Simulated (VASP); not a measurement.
# CaFe2P2 (I4/mmm) in VASP: further runs

Runs on CaFe2P2. Level: PBEsol. Tasks: single point.

Everything below comes from runs of VASP 6.6.1. Logs are shortened: lines on timing, memory, paths and dates and some standing lists are left out, and cuts for length are marked.

## (1) The cell of the first run

It takes space group I4/mmm (No. 139, tetragonal). Conventional cell: a = 3.787 Å, b = 3.787 Å, c = 9.641 Å, α = 90.00°, β = 90.00°, γ = 90.00°. Ca (site symmetry 4/mmm) has 10 P at 2.99 to 3.49 Å and 8 Fe at 3.06 Å and 4 Ca at 3.79 Å within 3.9 Å. Fe (site symmetry -4m2) has 4 P at 2.18 Å and 4 Fe at 2.68 Å within 2.9 Å. Within 3.0 Å of P (site symmetry 4mm) lie 4 Fe at 2.18 Å and 1 P at 2.66 Å and 4 Ca at 2.99 Å.

## (2) Single point, PBEsol

File INCAR:

```
  ALGO = Normal
  EDIFF = 1E-7
  ENCUT = 520
  GGA = PS
  ISIF = 2
  ISMEAR = 0
  LASPH = T
  LCHARG = F
  LREAL = F
  LWAVE = F
  NBANDS = 26
  NELM = 80
  PREC = Accurate
  SIGMA = 0.1
```

File KPOINTS:

```
k-points
0
Gamma
  14 14 14
```

File POSCAR:

```
CaFe2P2
1.0
   -1.8933401941      1.8933401941      4.8203601249
    1.8933401941     -1.8933401941      4.8203601249
    1.8933401941      1.8933401941     -4.8203601249
Ca Fe P
1 2 2
Direct
    0.0000000000      0.0000000000      0.0000000000
    0.7500000000      0.2500000000      0.5000000000
    0.2500000000      0.7500000000      0.5000000000
    0.3620159927      0.3620159927      0.0000000000
    0.6379840073      0.6379840073      0.0000000000
```

Potentials or basis: VASP PAW PBE potentials, release 64 (Ca_sv, Fe, P).

Launch:

```bash
cat potpaw_PBE.64/Ca_sv/POTCAR potpaw_PBE.64/Fe/POTCAR potpaw_PBE.64/P/POTCAR > POTCAR
mpirun -np 1 vasp_std > vasp.out
```

OUTCAR:

```text
EDIFF = 1E-7
   ENCUT = 520
   GGA = PS
   ISIF = 2
   ISMEAR = 0
   LASPH = T
   LREAL = F
   NELM = 80
   PREC = Accurate

 ion  position               nearest neighbor table
   1  0.000  0.000  0.000-   5 2.99   5 2.99   5 2.99   4 2.99   5 2.99   4 2.99   4 2.99   4 2.99
                             2 3.06   2 3.06   3 3.06   3 3.06   2 3.06   3 3.06   2 3.06   3 3.06
   2  0.750  0.250  0.500-   4 2.18   5 2.18   4 2.18   5 2.18   3 2.68   3 2.68   3 2.68   3 2.68
                             1 3.06   1 3.06   1 3.06   1 3.06
   3  0.250  0.750  0.500-   4 2.18   5 2.18   4 2.18   5 2.18   2 2.68   2 2.68   2 2.68   2 2.68
                             1 3.06   1 3.06   1 3.06   1 3.06
   4  0.362  0.362  0.000-   2 2.18   3 2.18   3 2.18   2 2.18   5 2.66   1 2.99   1 2.99   1 2.99
                             1 2.99
   5  0.638  0.638  0.000-   3 2.18   2 2.18   2 2.18   3 2.18   4 2.66   1 2.99   1 2.99   1 2.99
                             1 2.99

  LATTYP: Found a body centered tetragonal cell.
 ALAT       =     3.7866803882
 C/A-ratio  =     2.5459556291

  Lattice vectors:

 A1 = (  -1.8933401941,   1.8933401941,   4.8203601249)
 A2 = (   1.8933401941,  -1.8933401941,   4.8203601249)
 A3 = (   1.8933401941,   1.8933401941,  -4.8203601249)

Analysis of symmetry for initial positions (statically):
=====================================================================
 Subroutine PRICEL returns:
 Original cell was already a primitive cell.

 Routine SETGRP: Setting up the symmetry group for a
 body centered tetragonal supercell.

 Subroutine GETGRP returns: Found 16 space group operations
 (whereof 16 operations were pure point group operations)
 out of a pool of 16 trial point group operations.

The static configuration has the point symmetry D_4h.

Analysis of symmetry for dynamics (positions and initial velocities):
=====================================================================
 Subroutine PRICEL returns:
 Original cell was already a primitive cell.

 Routine SETGRP: Setting up the symmetry group for a
 body centered tetragonal supercell.

 Subroutine GETGRP returns: Found 16 space group operations
 (whereof 16 operations were pure point group operations)
 out of a pool of 16 trial point group operations.

The dynamic configuration has the point symmetry D_4h.

 Subroutine INISYM returns: Found 16 space group operations
 (whereof 16 operations are pure point group operations),
 and found     1 'primitive' translations

----------------------------------------------------------------------------------------

                                     Primitive cell

  volume of cell :      69.1189

  direct lattice vectors                    reciprocal lattice vectors
    -1.893340194  1.893340194  4.820360125     0.000000000  0.264083550  0.103726690
     1.893340194 -1.893340194  4.820360125     0.264083550  0.000000000  0.103726690
     1.893340194  1.893340194 -4.820360125     0.264083550  0.264083550  0.000000000

  length of vectors
     5.514104271  5.514104271  5.514104271     0.283724070  0.283724070  0.373470538

  position of ions in fractional coordinates (direct lattice)
     0.000000000  0.000000000  0.000000000
     0.750000000  0.250000000  0.500000000
     0.250000000  0.750000000  0.500000000
     0.362015993  0.362015993  0.000000000
     0.637984007  0.637984007  0.000000000

  ion indices of the primitive-cell ions
   primitive index   ion index
                 1           1
                 2           2
                 3           3
                 4           4
                 5           5

----------------------------------------------------------------------------------------

 KPOINTS: k-points

Automatic generation of k-mesh.
 Grid dimensions read from file:
 generate k-points for:   14   14   14

 Generating k-lattice:

  Cartesian coordinates                     Fractional coordinates (reciprocal lattice)
     0.000000000  0.018863111  0.007409049     0.071428571  0.000000000  0.000000000
     0.018863111  0.000000000  0.007409049     0.000000000  0.071428571  0.000000000
     0.018863111  0.018863111  0.000000000     0.000000000  0.000000000  0.071428571

  Length of vectors
     0.020266005  0.020266005  0.026676467

  Shift w.r.t. Gamma in fractional coordinates (k-lattice)
     0.000000000  0.000000000  0.000000000

 Subroutine IBZKPT returns following result:
 ===========================================

 Found    244 irreducible k-points:

 Following reciprocal coordinates:
            Coordinates               Weight
  0.000000  0.000000  0.000000      1.000000
  0.071429 -0.000000  0.000000      8.000000
  0.142857 -0.000000  0.000000      8.000000
  0.214286 -0.000000  0.000000      8.000000
  0.285714 -0.000000  0.000000      8.000000
  0.357143 -0.000000  0.000000      8.000000
[... 16 lines left out ...]
  0.214286  0.142857  0.000000     16.000000
  0.285714  0.142857  0.000000     16.000000
 [... further k-points ...]
   k-points           NKPTS =    244   k-points in BZ     NKDIM =    244   number of bands    NBANDS=     26
   number of dos      NEDOS =    301   number of ions     NIONS =      5
   total plane-waves  NPLWV =  74088
   dimension x,y,z NGX =    42 NGY =   42 NGZ =   42
   dimension x,y,z NGXF=    84 NGYF=   84 NGZF=   84
   ions per type =               1   2   2
   NGX,Y,Z   is equivalent  to a cutoff of  12.66, 12.66, 12.66 a.u.
   NGXF,Y,Z  is equivalent  to a cutoff of  25.33, 25.33, 25.33 a.u.
 SYSTEM =  unknown system
   PREC   = accura    normal or accurate (medium, high low for compatibility)
   ISTART =      0    job   : 0-new  1-cont  2-samecut
   ICHARG =      2    charge: 1-file 2-atom 10-const
   ISPIN  =      1    spin polarized calculation?
   LNONCOLLINEAR =      F non collinear calculations
   LSORBIT =      F    spin-orbit coupling
   LASPH  =      T    aspherical Exc in radial PAW
   ENCUT  =  520.0 eV  38.22 Ry    6.18 a.u.  10.25 10.25 10.25*2*pi/ulx,y,z
   NELM   =     80;   NELMIN=  2; NELMDL= -5     # of ELM steps
   EDIFF  = 0.1E-06   stopping-criterion for ELM
   LREAL  =      F    real-space projection
   EDIFFG = 0.1E-05   stopping-criterion for IOM
   NSW    =      0    number of steps for IOM
   IBRION =     -1    ionic relax: 0-MD 1-quasi-New 2-CG
   NFREE  =      0    steps in history (QN), initial steepest desc. (CG)
   ISIF   =      2    stress and relaxation
   ISYM   =      2    0-nonsym 1-usesym 2-fastsym
   POTIM  = 0.5000    time-step for ionic-motion
   TEBEG  =    0.0;   TEEND  =   0.0 temperature during run
   PSTRESS=    0.0 pullay stress
   NELECT =      36.0000    total number of electrons
   NUPDOWN=      -1.0000    fix difference up-down
   EMIN   =  10.00;   EMAX   =-10.00  energy-range for DOS
   EFERMI =   0.00;   METHOD = LEGACY
   ISMEAR =     0;   SIGMA  =   0.10  broadening in eV -4-tet -1-fermi 0-gaus
   EFERMI_NEDOS =   21; number of points for ismear=-14 and -15
   IALGO  =     38    algorithm
   IMIX   =      4    mixing-type and parameters
     AMIX     =   0.40;   BMIX     =  1.00
     AMIX_MAG =   1.60;   BMIX_MAG =  1.00
  volume/ion in A,a.u.               =      13.82        93.29
  Fermi-wavevector in a.u.,A,eV,Ry     =   1.317175  2.489099 23.605419  1.734949
  Thomas-Fermi vector in A             =   2.447235
   LORBIT       =      0    0 simple, 1 ext, 2 COOP (PROOUT), +10 PAW based schemes
   GGA     = PS    functional components
   LHFCALC =     F    Hartree Fock is set to
   AEXX    =    0.0000 exact exchange contribution
   IVDW    =     0    specifies the selected vdW correction
   LEPSILON=     F    determine dielectric tensor
   LRPA    =     F    only Hartree local field effects (RPA)
 non-spin polarized calculation
 Gauss-broadening in eV      SIGMA  =   0.10
  energy-cutoff  :      520.00
  volume of cell :       69.12
 maximum number of plane-waves:      1875
 NGX is ok and might be reduce to    42
   NGX = 21   NGY = 21   NGZ = 21

 number of electron      36.0000000 magnetization

 Free energy of the ion-electron system (eV)
  ---------------------------------------------------
  ext. energy  EPLUGINS =         0.00000000
  ---------------------------------------------------
  free energy    TOTEN  =       -36.28372496 eV

  energy without entropy =      -36.27421705  energy(sigma->0) =      -36.27897100

 E-fermi :   7.4486     XC(G=0): -11.8527

 val. band max:        7.4414395207   @ k =   0.2857   0.2857   0.0714
 cond. band min:       7.4492971646   @ k =  -0.4286  -0.4286   0.1429
 fundamental gap:      0.0078576438
 Fermi energy:         7.4486286397

 k-point     1 :       0.0000    0.0000    0.0000
  band No.  band energies     occupation
      1     -32.5293      2.00000
      2     -13.6950      2.00000
      3     -13.6934      2.00000
      4     -13.6934      2.00000
      5      -5.8918      2.00000
      6      -2.7157      2.00000
[... 18 lines left out ...]
     25      12.6624      0.00000
     26      12.7582      0.00000

 k-point     2 :       0.0714   -0.0000    0.0000
  band No.  band energies     occupation
      1     -32.5288      2.00000
      2     -13.7026      2.00000
      3     -13.6942      2.00000
      4     -13.6924      2.00000
      5      -5.8404      2.00000
      6      -2.7386      2.00000
[... 18 lines left out ...]
     25      12.4668      0.00000
     26      12.8587      0.00000

 k-point     3 :       0.1429   -0.0000    0.0000
  band No.  band energies     occupation
      1     -32.5274      2.00000
      2     -13.7284      2.00000
      3     -13.6921      2.00000
      4     -13.6897      2.00000
      5      -5.6906      2.00000
      6      -2.8047      2.00000
[... 18 lines left out ...]
     25      12.3513      0.00000
     26      12.9417      0.00000

 k-point     4 :       0.2143   -0.0000    0.0000
  band No.  band energies     occupation
      1     -32.5254      2.00000
      2     -13.7651      2.00000
      3     -13.6889      2.00000
      4     -13.6858      2.00000
      5      -5.4556      2.00000
      6      -2.9091      2.00000
[... 18 lines left out ...]
     25      12.7091      0.00000
     26      12.7495      0.00000

 k-point     5 :       0.2857   -0.0000    0.0000
  band No.  band energies     occupation
      1     -32.5232      2.00000
      2     -13.8052      2.00000
      3     -13.6852      2.00000
      4     -13.6815      2.00000
      5      -5.1583      2.00000
      6      -3.0480      2.00000
[... 18 lines left out ...]
     25      12.5275      0.00000
     26      12.5390      0.00000

 k-point     6 :       0.3571   -0.0000    0.0000
  band No.  band energies     occupation
      1     -32.5212      2.00000
      2     -13.8406      2.00000
      3     -13.6817      2.00000
      4     -13.6777      2.00000
      5      -4.8342      2.00000
      6      -3.2167      2.00000
[... 427 lines left out ...]
 k-point    21 :      -0.0714    0.0714    0.0000
  band No.  band energies     occupation
      1     -32.5283      2.00000
      2     -13.7035      2.00000
      3     -13.6997      2.00000
      4     -13.6928      2.00000
      5      -5.8040      2.00000
      6      -2.7237      2.00000
[... 18 lines left out ...]
     25      12.3132      0.00000
     26      12.9777      0.00000

 k-point    22 :       0.1429    0.1429    0.0000
  band No.  band energies     occupation
      1     -32.5255      2.00000
      2     -13.7296      2.00000
      3     -13.7175      2.00000
      4     -13.6909      2.00000
      5      -5.4519      2.00000
      6      -2.9717      2.00000
[... 18 lines left out ...]
     25      12.4058      0.00000
     26      12.6373      0.00000

 k-point    23 :       0.2143    0.1429    0.0000
  band No.  band energies     occupation
      1     -32.5236      2.00000
      2     -13.7602      2.00000
      3     -13.7171      2.00000
      4     -13.6879      2.00000
      5      -5.2137      2.00000
      6      -3.0746      2.00000
[... 18 lines left out ...]
     25      12.3605      0.00000
     26      12.6090      0.00000

 k-point    24 :       0.2857    0.1429    0.0000
  band No.  band energies     occupation
      1     -32.5214      2.00000
      2     -13.7982      2.00000
      3     -13.7120      2.00000
      4     -13.6839      2.00000
      5      -4.9260      2.00000
      6      -3.1882      2.00000
[... 18 lines left out ...]
     25      12.3580      0.00000
     26      12.5700      0.00000

 [... further k-points ...]

------------------------ aborting loop because EDIFF is reached ----------------------------------------

  FORCE on cell =-STRESS in cart. coord.  units (eV):
  Direction    XX          YY          ZZ          XY          YZ          ZX
  --------------------------------------------------------------------------------------
  -------------------------------------------------------------------------------------
  Total        0.3457264      0.3457264      0.2239982      0.0000000     -0.0000000      0.0000000
  in kB        8.0139457      8.0139457      5.1922821      0.0000000     -0.0000000      0.0000000
  external PRESSURE =       7.0733912 kB  Pullay stress =       0.0000000 kB

 VOLUME and BASIS-vectors are now :
 -----------------------------------------------------------------------------
  energy-cutoff  :      520.00
  volume of cell :       69.12
      direct lattice vectors                 reciprocal lattice vectors
    -1.893340194  1.893340194  4.820360125     0.000000000  0.264083550  0.103726690
     1.893340194 -1.893340194  4.820360125     0.264083550  0.000000000  0.103726690
     1.893340194  1.893340194 -4.820360125     0.264083550  0.264083550  0.000000000

 POSITION                                       TOTAL-FORCE (eV/Angst)
 -----------------------------------------------------------------------------------
      0.00000      0.00000      0.00000        -0.000000     -0.000000      0.000000
      0.00000      1.89334      2.41018        -0.000000     -0.000000      0.000000
      1.89334      0.00000      2.41018        -0.000000     -0.000000     -0.000000
      0.00000      0.00000      3.49009         0.000000      0.000000      0.058223
      0.00000      0.00000      6.15063         0.000000      0.000000     -0.058223
 -----------------------------------------------------------------------------------
    total drift:                               -0.000000     -0.000000     -0.000000

  FREE ENERGIE OF THE ION-ELECTRON SYSTEM (eV)
  ---------------------------------------------------
  free  energy   TOTEN  =       -36.2837249578 eV

  energy  without entropy=      -36.2742170470  energy(sigma->0) =      -36.27897100
```

Run time: 8.8 min. Hardware: 1 thread of AMD EPYC 9R45 (Zen 5), shared host; peak memory 0.56 GiB.

Results:

* Free energy: -36.2837 eV
* Pressure: 0.7 GPa
* Largest force: 0.058 eV/Å
* Band gap on the k mesh: zero (bands 18 and 19 overlap by 1.43 eV)

Forces in eV/Å, atoms in the order of the input:
```
Ca   0.000  0.000  0.000
Fe   0.000  0.000  0.000
Fe   0.000  0.000  0.000
P    0.000  0.000  0.058
P    0.000  0.000 -0.058
```

Levels at points of the mesh, in eV from the Fermi level:
```tsv
k point	band 14	band 15	band 16	band 17	band 18	band 19	band 20	band 21	band 22	band 23
(0.00, 0.00, 0.00)	-0.86	-0.79	-0.42	-0.25	-0.25	0.57	0.72	2.30	2.30	4.25
(0.50, 0.00, 0.00)	-1.69	-1.59	-1.55	-0.98	-0.58	0.83	1.70	1.89	2.54	3.84
(0.50, 0.50, 0.00)	-2.14	-1.81	-1.04	-0.83	-0.62	-0.60	0.80	0.85	0.93	5.00
(0.50, 0.50, 0.50)	-1.73	-0.37	-0.04	-0.04	0.24	0.57	1.99	2.09	3.57	3.57
```

Caveat: the PAW data sets were made with another functional, which shifts forces and pressure a little; the run has no spin polarisation.

## (3) Single point, PBEsol

File INCAR:

```
SYSTEM = CaFe2P2
  PREC = Accurate
  ENCUT = 520
  EDIFF = 1E-6
  ISMEAR = 0
  SIGMA = 0.1
  LREAL = .False.
  LASPH = .True.
  NELM = 100
  ALGO = Normal
  ISIF = 2
  LWAVE = .False.
  LCHARG = .False.
  GGA = PS
  NBANDS = 26
```

File KPOINTS:

```
regular mesh
0
Gamma
  14 14 14
  0 0 0
```

POSCAR is that of step 2.

Potentials or basis: VASP PAW PBE potentials, release 64 (Ca_sv, Fe, P).

Launch:

```bash
cat potpaw_PBE.64/Ca_sv/POTCAR potpaw_PBE.64/Fe/POTCAR potpaw_PBE.64/P/POTCAR > POTCAR
mpirun -np 1 vasp_std > vasp.out
```

It took 8.1 min on 1 thread of AMD EPYC 9R45 (Zen 5), shared host; peak memory 0.56 GiB.

Results (log left out):

| Quantity | Value |
| --- | --- |
| Free energy | -36.2837 eV |
| Pressure | 0.7 GPa |
| Largest force | 0.058 eV/Å |
| Band gap on the k mesh | zero (bands 18 and 19 overlap by 1.43 eV) |

Forces on the atoms (eV/Å):
```
Ca   0.000  0.000  0.000
Fe   0.000  0.000  0.000
Fe   0.000  0.000  0.000
P    0.000  0.000  0.058
P    0.000  0.000 -0.058
```

Stress tensor (GPa, compression positive):
```
0.80 0.00 0.00
0.00 0.80 0.00
0.00 0.00 0.52
```

Levels at points of the mesh, in eV from the Fermi level:
| k point | band 15 | band 16 | band 17 | band 18 | band 19 | band 20 | band 21 | band 22 |
| --- | --- | --- | --- | --- | --- | --- | --- | --- |
| (0.00, 0.00, 0.00) | -0.79 | -0.42 | -0.25 | -0.25 | 0.57 | 0.72 | 2.30 | 2.30 |
| (0.50, 0.00, 0.00) | -1.59 | -1.55 | -0.98 | -0.58 | 0.83 | 1.70 | 1.89 | 2.54 |
| (0.50, 0.50, 0.00) | -1.81 | -1.04 | -0.83 | -0.62 | -0.60 | 0.80 | 0.85 | 0.93 |
| (0.50, 0.50, 0.50) | -0.37 | -0.04 | -0.04 | 0.24 | 0.57 | 1.99 | 2.09 | 3.57 |

Caveat: the PAW data sets were made with another functional, which shifts forces and pressure a little; the run has no spin polarisation. Spin polarisation is off, so any magnetic state and its effect on volume and gap are missing.

(Continued in part 2 of 2.)
